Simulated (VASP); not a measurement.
# TePb: band edges, masses and strain, part 3 of 7

Aim: the gap of TePb, the masses at its band edges and their response to strain. The start is a cell from a database of measured crystal structures.

VASP 6.6.1, plane waves and PAW; the level of theory is named at each step.

So far, least gap on mesh and path (eV): step 3 (bands on a dense mesh) 0.669.

## Step 6: Dielectric tensor, Born charges and zone-centre modes

This step: PBEsol; plane waves and PAW (Te, Pb_d) (VASP 6.6.1).

Perturbation theory gives the screening, the Born charges and the zone-centre modes; it wants a tight threshold.

The input, INCAR:

```
SYSTEM = TePb
PREC = Accurate
ENCUT = 400
EDIFF = 1E-08
NELM = 100
ISMEAR = 0
SIGMA = 0.02
LREAL = .FALSE.
ALGO = Normal
GGA = PS
NBANDS = 16
LORBIT = 11
LWAVE = .FALSE.
LCHARG = .FALSE.
KPAR = 4
IBRION = 8
LEPSILON = .TRUE.
```

The input, POSCAR:

```
TePb
1.0
    0.0000000000      3.2310000000      3.2310000000
    3.2310000000      0.0000000000      3.2310000000
    3.2310000000      3.2310000000      0.0000000000
Te Pb
1 1
Direct
    0.5000000000      0.5000000000      0.5000000000
    0.0000000000      0.0000000000      0.0000000000
```

The input, KPOINTS:

```
Automatic mesh
0
Gamma
10 10 10
0 0 0
```

PAW data sets: Te and Pb_d (PBE family, release 64).

The run is started by

```console
$ mpirun -np 4 vasp_std
```

The log of the run:

```text
[... set-up lines as in an earlier step ...]
 entering main loop
       N       E                     dE             d eps       ncg     rms          rms(c)
DAV:   1     0.138220844505E+03    0.13822E+03   -0.80368E+03  1504   0.101E+03
DAV:   2     0.290111851035E+00   -0.13793E+03   -0.13410E+03  1672   0.283E+02
DAV:   3    -0.817422776223E+01   -0.84643E+01   -0.84454E+01  1920   0.771E+01
DAV:   4    -0.837369980419E+01   -0.19947E+00   -0.19944E+00  2096   0.143E+01
DAV:   5    -0.837902856525E+01   -0.53288E-02   -0.53287E-02  2064   0.181E+00    0.334E+00
DAV:   6    -0.826410297071E+01    0.11493E+00   -0.26163E-01  2232   0.395E+00    0.206E+00
DAV:   7    -0.825821991509E+01    0.58831E-02   -0.72632E-02  2000   0.147E+00    0.873E-01
DAV:   8    -0.825856762223E+01   -0.34771E-03   -0.81829E-03  1928   0.939E-01    0.112E-01
DAV:   9    -0.825849708787E+01    0.70534E-04   -0.97809E-04  2368   0.318E-01    0.394E-02
DAV:  10    -0.825850209372E+01   -0.50059E-05   -0.88355E-05  1888   0.805E-02    0.214E-02
DAV:  11    -0.825850432349E+01   -0.22298E-05   -0.13417E-05  2080   0.244E-02    0.872E-03
DAV:  12    -0.825850433714E+01   -0.13654E-07   -0.65047E-07  1992   0.865E-03    0.522E-03
DAV:  13    -0.825850420418E+01    0.13296E-06   -0.89295E-08  1928   0.243E-03    0.195E-03
DAV:  14    -0.825850423017E+01   -0.25987E-07   -0.52760E-08  1984   0.222E-03    0.754E-04
DAV:  15    -0.825850423273E+01   -0.25577E-08   -0.42267E-09  1120   0.574E-04
   1 F= -.82585042E+01 E0= -.82585042E+01  d E =-.509117E-24
 Linear response reoptimize wavefunctions to high precision
DAV:   1    -0.825850424519E+01   -0.12463E-07   -0.82609E-10  1336   0.222E-04
DAV:   2    -0.825850424517E+01    0.17963E-10   -0.85063E-11  1016   0.884E-05
 Linear response G [H, r] |phi>, progress :
  Direction:   1
       N       E                     dE             d eps       ncg     rms
RMM:   1    -0.831957977157E+02   -0.83196E+02    0.27005E+02  2206   0.120E+02
RMM:   2    -0.798103240235E+02    0.33855E+01   -0.14648E+01  2680   0.235E+01
RMM:   3    -0.802122182818E+02   -0.40189E+00   -0.15698E+00  2803   0.830E+00
RMM:   4    -0.802381788844E+02   -0.25961E-01   -0.28773E-01  2707   0.315E+00
RMM:   5    -0.802459317652E+02   -0.77529E-02   -0.36506E-02  2726   0.109E+00
RMM:   6    -0.802458040066E+02    0.12776E-03   -0.55797E-03  2801   0.447E-01
RMM:   7    -0.802458204721E+02   -0.16465E-04   -0.10698E-03  2794   0.175E-01
RMM:   8    -0.802458184758E+02    0.19963E-05   -0.19919E-04  2890   0.768E-02
RMM:   9    -0.802458244602E+02   -0.59844E-05   -0.14141E-04  2880   0.312E-02
RMM:  10    -0.802458169075E+02    0.75527E-05   -0.13908E-05  2815   0.153E-02
RMM:  11    -0.802458172051E+02   -0.29763E-06   -0.19973E-04  2658   0.650E-03
RMM:  12    -0.802458198317E+02   -0.26265E-05   -0.12229E-04  2531   0.423E-03
RMM:  13    -0.802458181163E+02    0.17153E-05   -0.85943E-05  2380   0.309E-03
RMM:  14    -0.802458205127E+02   -0.23964E-05   -0.96663E-05  2321   0.259E-03
RMM:  15    -0.802458204457E+02    0.67015E-07   -0.17388E-05  2219   0.236E-03
RMM:  16    -0.802458204317E+02    0.14023E-07    0.21928E-05  2136   0.223E-03
RMM:  17    -0.802458203140E+02    0.11773E-06   -0.24143E-05  2043   0.220E-03
RMM:  18    -0.802458201056E+02    0.20841E-06   -0.56758E-05  1959   0.218E-03
 Linear response G [H, r] |phi>, progress :
  Direction:   2
       N       E                     dE             d eps       ncg     rms
RMM:   1    -0.880782725050E+02   -0.88078E+02    0.16625E+02  2214   0.118E+02
RMM:   2    -0.101153128314E+03   -0.13075E+02   -0.14466E+01  2649   0.233E+01
RMM:   3    -0.101547649483E+03   -0.39452E+00   -0.14455E+00  2801   0.819E+00
RMM:   4    -0.101578253628E+03   -0.30604E-01   -0.27758E-01  2708   0.312E+00
RMM:   5    -0.101583040944E+03   -0.47873E-02   -0.41459E-02  2700   0.118E+00
RMM:   6    -0.101582294214E+03    0.74673E-03   -0.64839E-03  2810   0.507E-01
RMM:   7    -0.101582428142E+03   -0.13393E-03   -0.11117E-03  2817   0.192E-01
RMM:   8    -0.101582425896E+03    0.22463E-05   -0.18412E-04  2893   0.801E-02
RMM:   9    -0.101582429078E+03   -0.31821E-05   -0.10265E-04  2858   0.302E-02
RMM:  10    -0.101582428992E+03    0.86348E-07    0.16066E-04  2820   0.154E-02
RMM:  11    -0.101582428588E+03    0.40321E-06    0.26370E-04  2669   0.675E-03
RMM:  12    -0.101582429457E+03   -0.86818E-06   -0.14484E-04  2594   0.406E-03
RMM:  13    -0.101582428615E+03    0.84177E-06    0.54652E-05  2432   0.287E-03
RMM:  14    -0.101582429539E+03   -0.92360E-06   -0.12999E-04  2302   0.225E-03
RMM:  15    -0.101582429427E+03    0.11181E-06    0.35655E-05  2214   0.202E-03
RMM:  16    -0.101582429961E+03   -0.53437E-06   -0.71647E-05  2079   0.190E-03
RMM:  17    -0.101582428807E+03    0.11540E-05   -0.45382E-06  1997   0.185E-03
RMM:  18    -0.101582429286E+03   -0.47895E-06   -0.97841E-05  1958   0.182E-03
RMM:  19    -0.101582429376E+03   -0.89974E-07   -0.17824E-05  1886   0.180E-03
 Linear response G [H, r] |phi>, progress :
  Direction:   3
       N       E                     dE             d eps       ncg     rms
RMM:   1    -0.717537036749E+02   -0.71754E+02    0.31366E+02  2216   0.117E+02
RMM:   2    -0.718023835695E+02   -0.48680E-01   -0.14079E+01  2596   0.211E+01
RMM:   3    -0.718911526232E+02   -0.88769E-01   -0.11462E+00  2672   0.737E+00
RMM:   4    -0.719207711408E+02   -0.29619E-01   -0.20161E-01  2601   0.272E+00
RMM:   5    -0.719256958266E+02   -0.49247E-02   -0.39610E-02  2590   0.110E+00
RMM:   6    -0.719256996480E+02   -0.38214E-05   -0.47681E-03  2674   0.413E-01
RMM:   7    -0.719257964631E+02   -0.96815E-04   -0.79799E-04  2689   0.153E-01
RMM:   8    -0.719257911215E+02    0.53416E-05   -0.14180E-04  2738   0.653E-02
RMM:   9    -0.719257880631E+02    0.30585E-05    0.84216E-06  2732   0.303E-02
RMM:  10    -0.719257936729E+02   -0.56099E-05    0.36356E-06  2650   0.145E-02
RMM:  11    -0.719257916517E+02    0.20213E-05   -0.23562E-06  2460   0.695E-03
RMM:  12    -0.719257923212E+02   -0.66949E-06    0.73668E-06  2312   0.416E-03
RMM:  13    -0.719257914901E+02    0.83107E-06    0.36172E-05  2193   0.271E-03
RMM:  14    -0.719257888502E+02    0.26398E-05    0.66190E-05  2110   0.216E-03
RMM:  15    -0.719257896143E+02   -0.76405E-06    0.51260E-05  1997   0.181E-03
RMM:  16    -0.719257895842E+02    0.30071E-07    0.50554E-05  1905   0.165E-03
RMM:  17    -0.719257895837E+02    0.56264E-09    0.45312E-05  1817   0.157E-03
RMM:  18    -0.719257895469E+02    0.36712E-07    0.33592E-05  1737   0.153E-03
RMM:  19    -0.719257898785E+02   -0.33153E-06    0.51366E-05  1677   0.151E-03
 Linear response to external field (no local field effect), progress :
  Direction:   1
[...]
RMM:  10    -0.315195295385E+01    0.75346E-10    0.72162E-06  1763   0.586E-04
RMM:  11    -0.315195295546E+01   -0.16086E-08    0.45783E-08  1515   0.272E-04
 change of polarisation eV/A/(eV/A) component  3 :     1.206    -3.283     6.304
 dielectric tensor                  component  3 :     3.235    -8.808    17.910
 Linear response to external field, progress :
  Direction:   1
       N       E                     dE             d eps       ncg     rms          rms(c)
RMM:   1    -0.507866430910E+01   -0.50787E+01   -0.33482E+01  5573   0.547E+00
RMM:   2    -0.559495154101E+01   -0.51629E+00   -0.99645E-02  5712   0.179E+00    0.346E+00
RMM:   3    -0.551832518017E+01    0.76626E-01   -0.10372E-01  5278   0.221E+00    0.195E+00
RMM:   4    -0.568316077359E+01   -0.16484E+00   -0.13703E-01  5698   0.232E+00    0.286E-01
RMM:   5    -0.573182626150E+01   -0.48665E-01   -0.10962E-02  5983   0.781E-01    0.649E-02
RMM:   6    -0.573850688069E+01   -0.66806E-02   -0.11252E-03  6000   0.244E-01    0.385E-02
RMM:   7    -0.574198658546E+01   -0.34797E-02   -0.24582E-04  5863   0.107E-01    0.134E-02
RMM:   8    -0.574231957128E+01   -0.33299E-03   -0.38077E-05  5947   0.422E-02    0.646E-03
RMM:   9    -0.574232726702E+01   -0.76957E-05   -0.62358E-06  5895   0.176E-02    0.356E-03
RMM:  10    -0.574230888492E+01    0.18382E-04   -0.23633E-06  6129   0.704E-03    0.128E-03
RMM:  11    -0.574227993379E+01    0.28951E-04   -0.67540E-08  6172   0.279E-03    0.662E-05
RMM:  12    -0.574228138040E+01   -0.14466E-05    0.20331E-07  6105   0.112E-03    0.945E-05
RMM:  13    -0.574228010154E+01    0.12789E-05    0.85806E-07  4663   0.428E-04    0.294E-05
RMM:  14    -0.574228165527E+01   -0.15537E-05   -0.15868E-07  3410   0.211E-04    0.789E-06
 change of polarisation eV/A/(eV/A) component  1 :    10.867     2.574     0.955
 dielectric tensor                  component  1 :    30.151     6.905     2.561
 Linear response to external field, progress :
  Direction:   2
       N       E                     dE             d eps       ncg     rms          rms(c)
RMM:   1    -0.507974459742E+01   -0.50797E+01   -0.33493E+01  5605   0.548E+00
RMM:   2    -0.559493120316E+01   -0.51519E+00   -0.99293E-02  5720   0.180E+00    0.346E+00
RMM:   3    -0.551830252161E+01    0.76629E-01   -0.10373E-01  5283   0.222E+00    0.195E+00
RMM:   4    -0.568312280195E+01   -0.16482E+00   -0.13670E-01  5702   0.232E+00    0.286E-01
RMM:   5    -0.573185835608E+01   -0.48736E-01   -0.11005E-02  5996   0.783E-01    0.648E-02
RMM:   6    -0.573850060390E+01   -0.66422E-02   -0.11245E-03  6002   0.244E-01    0.385E-02
RMM:   7    -0.574197717739E+01   -0.34766E-02   -0.24475E-04  5870   0.107E-01    0.134E-02
RMM:   8    -0.574232841025E+01   -0.35123E-03   -0.37218E-05  5938   0.419E-02    0.648E-03
RMM:   9    -0.574233526157E+01   -0.68513E-05   -0.55598E-06  5919   0.175E-02    0.358E-03
RMM:  10    -0.574231319979E+01    0.22062E-04   -0.16700E-06  6094   0.706E-03    0.133E-03
RMM:  11    -0.574228425037E+01    0.28949E-04    0.13016E-06  6188   0.279E-03    0.675E-05
RMM:  12    -0.574228579640E+01   -0.15460E-05    0.48399E-07  6106   0.113E-03    0.791E-05
RMM:  13    -0.574228412059E+01    0.16758E-05    0.10757E-07  4745   0.437E-04    0.385E-05
RMM:  14    -0.574228576432E+01   -0.16437E-05    0.95427E-07  3492   0.215E-04    0.100E-05
RMM:  15    -0.574228573459E+01    0.29727E-07    0.86703E-07  2528   0.115E-04    0.192E-05
RMM:  16    -0.574228578940E+01   -0.54805E-07   -0.40095E-07  2098   0.786E-05    0.706E-06
 change of polarisation eV/A/(eV/A) component  2 :     1.733    10.867    -0.414
 dielectric tensor                  component  2 :     4.649    30.151    -1.110
 Linear response to external field, progress :
  Direction:   3
       N       E                     dE             d eps       ncg     rms          rms(c)
RMM:   1    -0.507975495940E+01   -0.50798E+01   -0.33493E+01  5605   0.548E+00
RMM:   2    -0.559494086157E+01   -0.51519E+00   -0.99251E-02  5721   0.180E+00    0.346E+00
RMM:   3    -0.551831522608E+01    0.76626E-01   -0.10376E-01  5280   0.222E+00    0.195E+00
RMM:   4    -0.568314679754E+01   -0.16483E+00   -0.13682E-01  5700   0.232E+00    0.286E-01
RMM:   5    -0.573185323160E+01   -0.48706E-01   -0.11013E-02  6000   0.782E-01    0.648E-02
RMM:   6    -0.573851449138E+01   -0.66613E-02   -0.11192E-03  6003   0.244E-01    0.384E-02
RMM:   7    -0.574198760895E+01   -0.34731E-02   -0.24384E-04  5865   0.107E-01    0.134E-02
RMM:   8    -0.574233880764E+01   -0.35120E-03   -0.37287E-05  5941   0.418E-02    0.651E-03
RMM:   9    -0.574234699489E+01   -0.81872E-05   -0.50306E-06  5904   0.175E-02    0.359E-03
RMM:  10    -0.574232337603E+01    0.23619E-04   -0.30709E-06  6102   0.709E-03    0.131E-03
RMM:  11    -0.574229432673E+01    0.29049E-04   -0.71174E-06  6184   0.282E-03    0.697E-05
RMM:  12    -0.574229592837E+01   -0.16016E-05   -0.39863E-06  6100   0.113E-03    0.791E-05
RMM:  13    -0.574229439508E+01    0.15333E-05    0.30942E-06  4726   0.443E-04    0.396E-05
RMM:  14    -0.574229598303E+01   -0.15879E-05    0.24292E-06  3496   0.219E-04    0.747E-06
 change of polarisation eV/A/(eV/A) component  3 :    -0.261     0.658    10.867
 dielectric tensor                  component  3 :    -0.700     1.766    30.151
 Linear response DOF=           2
 Linear response progress:
  Degree of freedom:   1/  2
       N       E                     dE             d eps       ncg     rms          rms(c)
RMM:   1    -0.498462250761E-01   -0.49846E-01    0.45419E-02  6789   0.891E-01
RMM:   2    -0.482028326958E-01    0.16434E-02   -0.92856E-04  5802   0.301E-01    0.526E-02
RMM:   3    -0.486643875268E-01   -0.46155E-03   -0.78775E-04  6238   0.132E-01    0.482E-02
RMM:   4    -0.488269547597E-01   -0.16257E-03   -0.44255E-05  5859   0.428E-02    0.261E-02
RMM:   5    -0.489772591772E-01   -0.15030E-03   -0.12244E-05  5904   0.240E-02    0.346E-03
RMM:   6    -0.489775371842E-01   -0.27801E-06   -0.81428E-07  6169   0.757E-03    0.158E-03
RMM:   7    -0.489750886009E-01    0.24486E-05   -0.11210E-07  5708   0.267E-03    0.323E-04
RMM:   8    -0.489760094595E-01   -0.92086E-06   -0.84501E-09  5868   0.965E-04    0.326E-04
RMM:   9    -0.489759672422E-01    0.42217E-07    0.65397E-09  6206   0.381E-04    0.247E-04
RMM:  10    -0.489755115683E-01    0.45567E-06    0.10207E-08  5925   0.160E-04    0.257E-05
RMM:  11    -0.489755568775E-01   -0.45309E-07    0.12763E-08  6095   0.714E-05    0.133E-05
RMM:  12    -0.489755640713E-01   -0.71937E-08    0.10498E-08  5931   0.336E-05    0.378E-06
 first order change of Fermi-energy  -0.39039E-02
 force on displaced ion       1 direction 1 :  -0.474   0.000   0.000
 Born effective charge ion    1 direction 1 :  -5.796   0.000   0.000
 Linear response progress:
  Degree of freedom:   2/  2
       N       E                     dE             d eps       ncg     rms          rms(c)
RMM:   1    -0.334032576761E+00   -0.33403E+00   -0.23102E-01  4514   0.498E+00
RMM:   2    -0.335765478882E+00   -0.17329E-02   -0.68982E-03  5153   0.741E-01    0.584E-02
RMM:   3    -0.335545999917E+00    0.21948E-03   -0.69041E-04  5769   0.215E-01    0.345E-02
RMM:   4    -0.335212025806E+00    0.33397E-03   -0.67592E-05  5505   0.745E-02    0.370E-03
RMM:   5    -0.335203722436E+00    0.83034E-05   -0.11244E-05  5787   0.243E-02    0.172E-03
RMM:   6    -0.335211896227E+00   -0.81738E-05   -0.17819E-06  5764   0.913E-03    0.654E-04
RMM:   7    -0.335209978510E+00    0.19177E-05   -0.41754E-07  5816   0.309E-03    0.414E-04
RMM:   8    -0.335211404138E+00   -0.14256E-05   -0.68252E-08  5600   0.128E-03    0.322E-05
RMM:   9    -0.335211379609E+00    0.24530E-07   -0.56818E-08  5992   0.579E-04    0.303E-05
RMM:  10    -0.335211688389E+00   -0.30878E-06    0.38688E-08  5924   0.291E-04    0.177E-05
RMM:  11    -0.335211691020E+00   -0.26303E-08   -0.13187E-08  6008   0.160E-04    0.104E-05
 first order change of Fermi-energy   0.33554E-02
 force on displaced ion       2 direction 1 :  -0.480   0.000   0.000
 Born effective charge ion    2 direction 1 :   5.794   0.000   0.000
 Born effective charges drift removed
 Linear response finished
```

Wall time 1.9 min (4 MPI ranks of Intel Xeon 6975P-C (Granite Rapids), shared host); peak memory 1.4 GiB.

OUTCAR, selected parts (step 6):

```text
   k-points           NKPTS =     47   k-points in BZ     NKDIM =     47   number of bands    NBANDS=     16

   NELECT =      20.0000    total number of electrons

  Total       -0.1738921     -0.1738921     -0.1738921     -0.0000000      0.0000000     -0.0000000
  in kB       -4.1299959     -4.1299959     -4.1299959     -0.0000000      0.0000000     -0.0000000
  external PRESSURE =      -4.1299959 kB  Pullay stress =       0.0000000 kB

 POSITION                                       TOTAL-FORCE (eV/Angst)
 -----------------------------------------------------------------------------------
      3.23100      3.23100      3.23100        -0.000000      0.000000      0.000000
      0.00000      0.00000      0.00000         0.000000     -0.000000      0.000000
 -----------------------------------------------------------------------------------
    total drift:                               -0.000000      0.000000      0.000000

 MACROSCOPIC STATIC DIELECTRIC TENSOR (including local field effects in DFT)
 ------------------------------------------------------
          30.150828    -0.000000    -0.000000
           0.000000    30.150828    -0.000000
           0.000000     0.000000    30.150828
 ------------------------------------------------------

 PIEZOELECTRIC TENSOR (including local field effects)  for field in x, y, z        (C/m^2)
          XX          YY          ZZ          XY          YZ          ZX
  --------------------------------------------------------------------------------
  x     0.00000     0.00000     0.00000     0.00000     0.00000     0.00000
  y     0.00000     0.00000     0.00000     0.00000     0.00000     0.00000
  z     0.00000     0.00000     0.00000     0.00000     0.00000     0.00000

 BORN EFFECTIVE CHARGES (including local field effects) (in |e|, cummulative output)
 ---------------------------------------------------------------------------------
 ion    1
    1    -5.79512     0.00000     0.00000
    2     0.00000    -5.79512     0.00000
    3     0.00000     0.00000    -5.79512
 ion    2
    1     5.79512     0.00000     0.00000
    2     0.00000     5.79512     0.00000
    3     0.00000     0.00000     5.79512

 Eigenvectors and eigenvalues of the dynamical matrix
 ----------------------------------------------------

   1 f  =    1.213840 THz     7.626780 2PiTHz   40.489337 cm-1     5.020036 meV
             X         Y         Z           dx          dy          dz
      3.231000  3.231000  3.231000     0.000000    0.784937    0.000000
      0.000000  0.000000  0.000000     0.000000   -0.619576    0.000000

   2 f  =    1.213840 THz     7.626780 2PiTHz   40.489337 cm-1     5.020036 meV
             X         Y         Z           dx          dy          dz
      3.231000  3.231000  3.231000     0.784937    0.000000    0.000000
      0.000000  0.000000  0.000000    -0.619576    0.000000    0.000000

   3 f  =    1.213840 THz     7.626780 2PiTHz   40.489337 cm-1     5.020036 meV
             X         Y         Z           dx          dy          dz
      3.231000  3.231000  3.231000     0.000000    0.000000    0.784937
      0.000000  0.000000  0.000000     0.000000    0.000000   -0.619576

   4 f/i=    0.003436 THz     0.021588 2PiTHz    0.114609 cm-1     0.014210 meV
             X         Y         Z           dx          dy          dz
      3.231000  3.231000  3.231000    -0.619576    0.000000    0.000000
      0.000000  0.000000  0.000000    -0.784937    0.000000    0.000000

   5 f/i=    0.003436 THz     0.021588 2PiTHz    0.114609 cm-1     0.014210 meV
             X         Y         Z           dx          dy          dz
      3.231000  3.231000  3.231000     0.000000   -0.619576    0.000000
      0.000000  0.000000  0.000000     0.000000   -0.784937    0.000000

   6 f/i=    0.003436 THz     0.021588 2PiTHz    0.114609 cm-1     0.014210 meV
             X         Y         Z           dx          dy          dz
      3.231000  3.231000  3.231000     0.000000    0.000000   -0.619576
      0.000000  0.000000  0.000000     0.000000    0.000000   -0.784937

 MACROSCOPIC STATIC DIELECTRIC TENSOR IONIC CONTRIBUTION
 ------------------------------------------------------
         188.959326     0.000000    -0.000000
           0.000000   188.959326    -0.000000
           0.000000     0.000000   188.959326
 ------------------------------------------------------

 ELASTIC MODULI CONTR FROM IONIC RELAXATION (kBar)
 Direction    XX          YY          ZZ          XY          YZ          ZX
 --------------------------------------------------------------------------------
 XX           0.0000      0.0000      0.0000      0.0000      0.0000      0.0000
 YY           0.0000      0.0000      0.0000      0.0000      0.0000      0.0000
 ZZ           0.0000      0.0000      0.0000      0.0000      0.0000      0.0000
 XY           0.0000      0.0000      0.0000      0.0000      0.0000      0.0000
 YZ           0.0000      0.0000      0.0000      0.0000      0.0000      0.0000
 ZX           0.0000      0.0000      0.0000      0.0000      0.0000      0.0000
 --------------------------------------------------------------------------------

 PIEZOELECTRIC TENSOR IONIC CONTR  for field in x, y, z        (C/m^2)
          XX          YY          ZZ          XY          YZ          ZX
  --------------------------------------------------------------------------------
  x     0.00000     0.00000     0.00000     0.00000     0.00000     0.00000
  y     0.00000     0.00000     0.00000     0.00000     0.00000     0.00000
  z     0.00000     0.00000     0.00000     0.00000     0.00000     0.00000

[... 7 parts as in an earlier step ...]

[... 3 further parts left out ...]
```

Energies printed during the response cycles are not total energies of the cell. With a direct gap this small, the dielectric response converges slowly with the mesh, so tensor and charges are uncertain; a mesh that holds the point of the least gap tends to give too large a tensor.

Numbers from this step:

```
bands                          : 16
irreducible k-points           : 47
pressure of the cell           : -0.4130 GPa
largest force of the cell      : 0 eV/Å
Fermi energy                   : 5.594 eV
metallic                       : no
valence top at k               : 0.5, 0, 0
gap on the k-mesh              : 0.6687 eV
least direct gap on the k-mesh : 0.6687 eV
```

(Continued in part 4 of 7.)

[Lines on the potential files, build, host, timing and source positions are cut from VASP's logs without a mark.]

[Logs are printed without paths, hosts, clocks, repeated set-up lines and the standing remarks that a program may print on its own settings, such as how far it seeks lower states.]

[Hosts, paths, dates, database ids (printed as entryN), source tags and the programs' standing remarks are cut or masked in the printed files.]

[In band tables of VASP the shares of atoms and orbitals are scaled to a sum of 1 inside the atoms' spheres.]
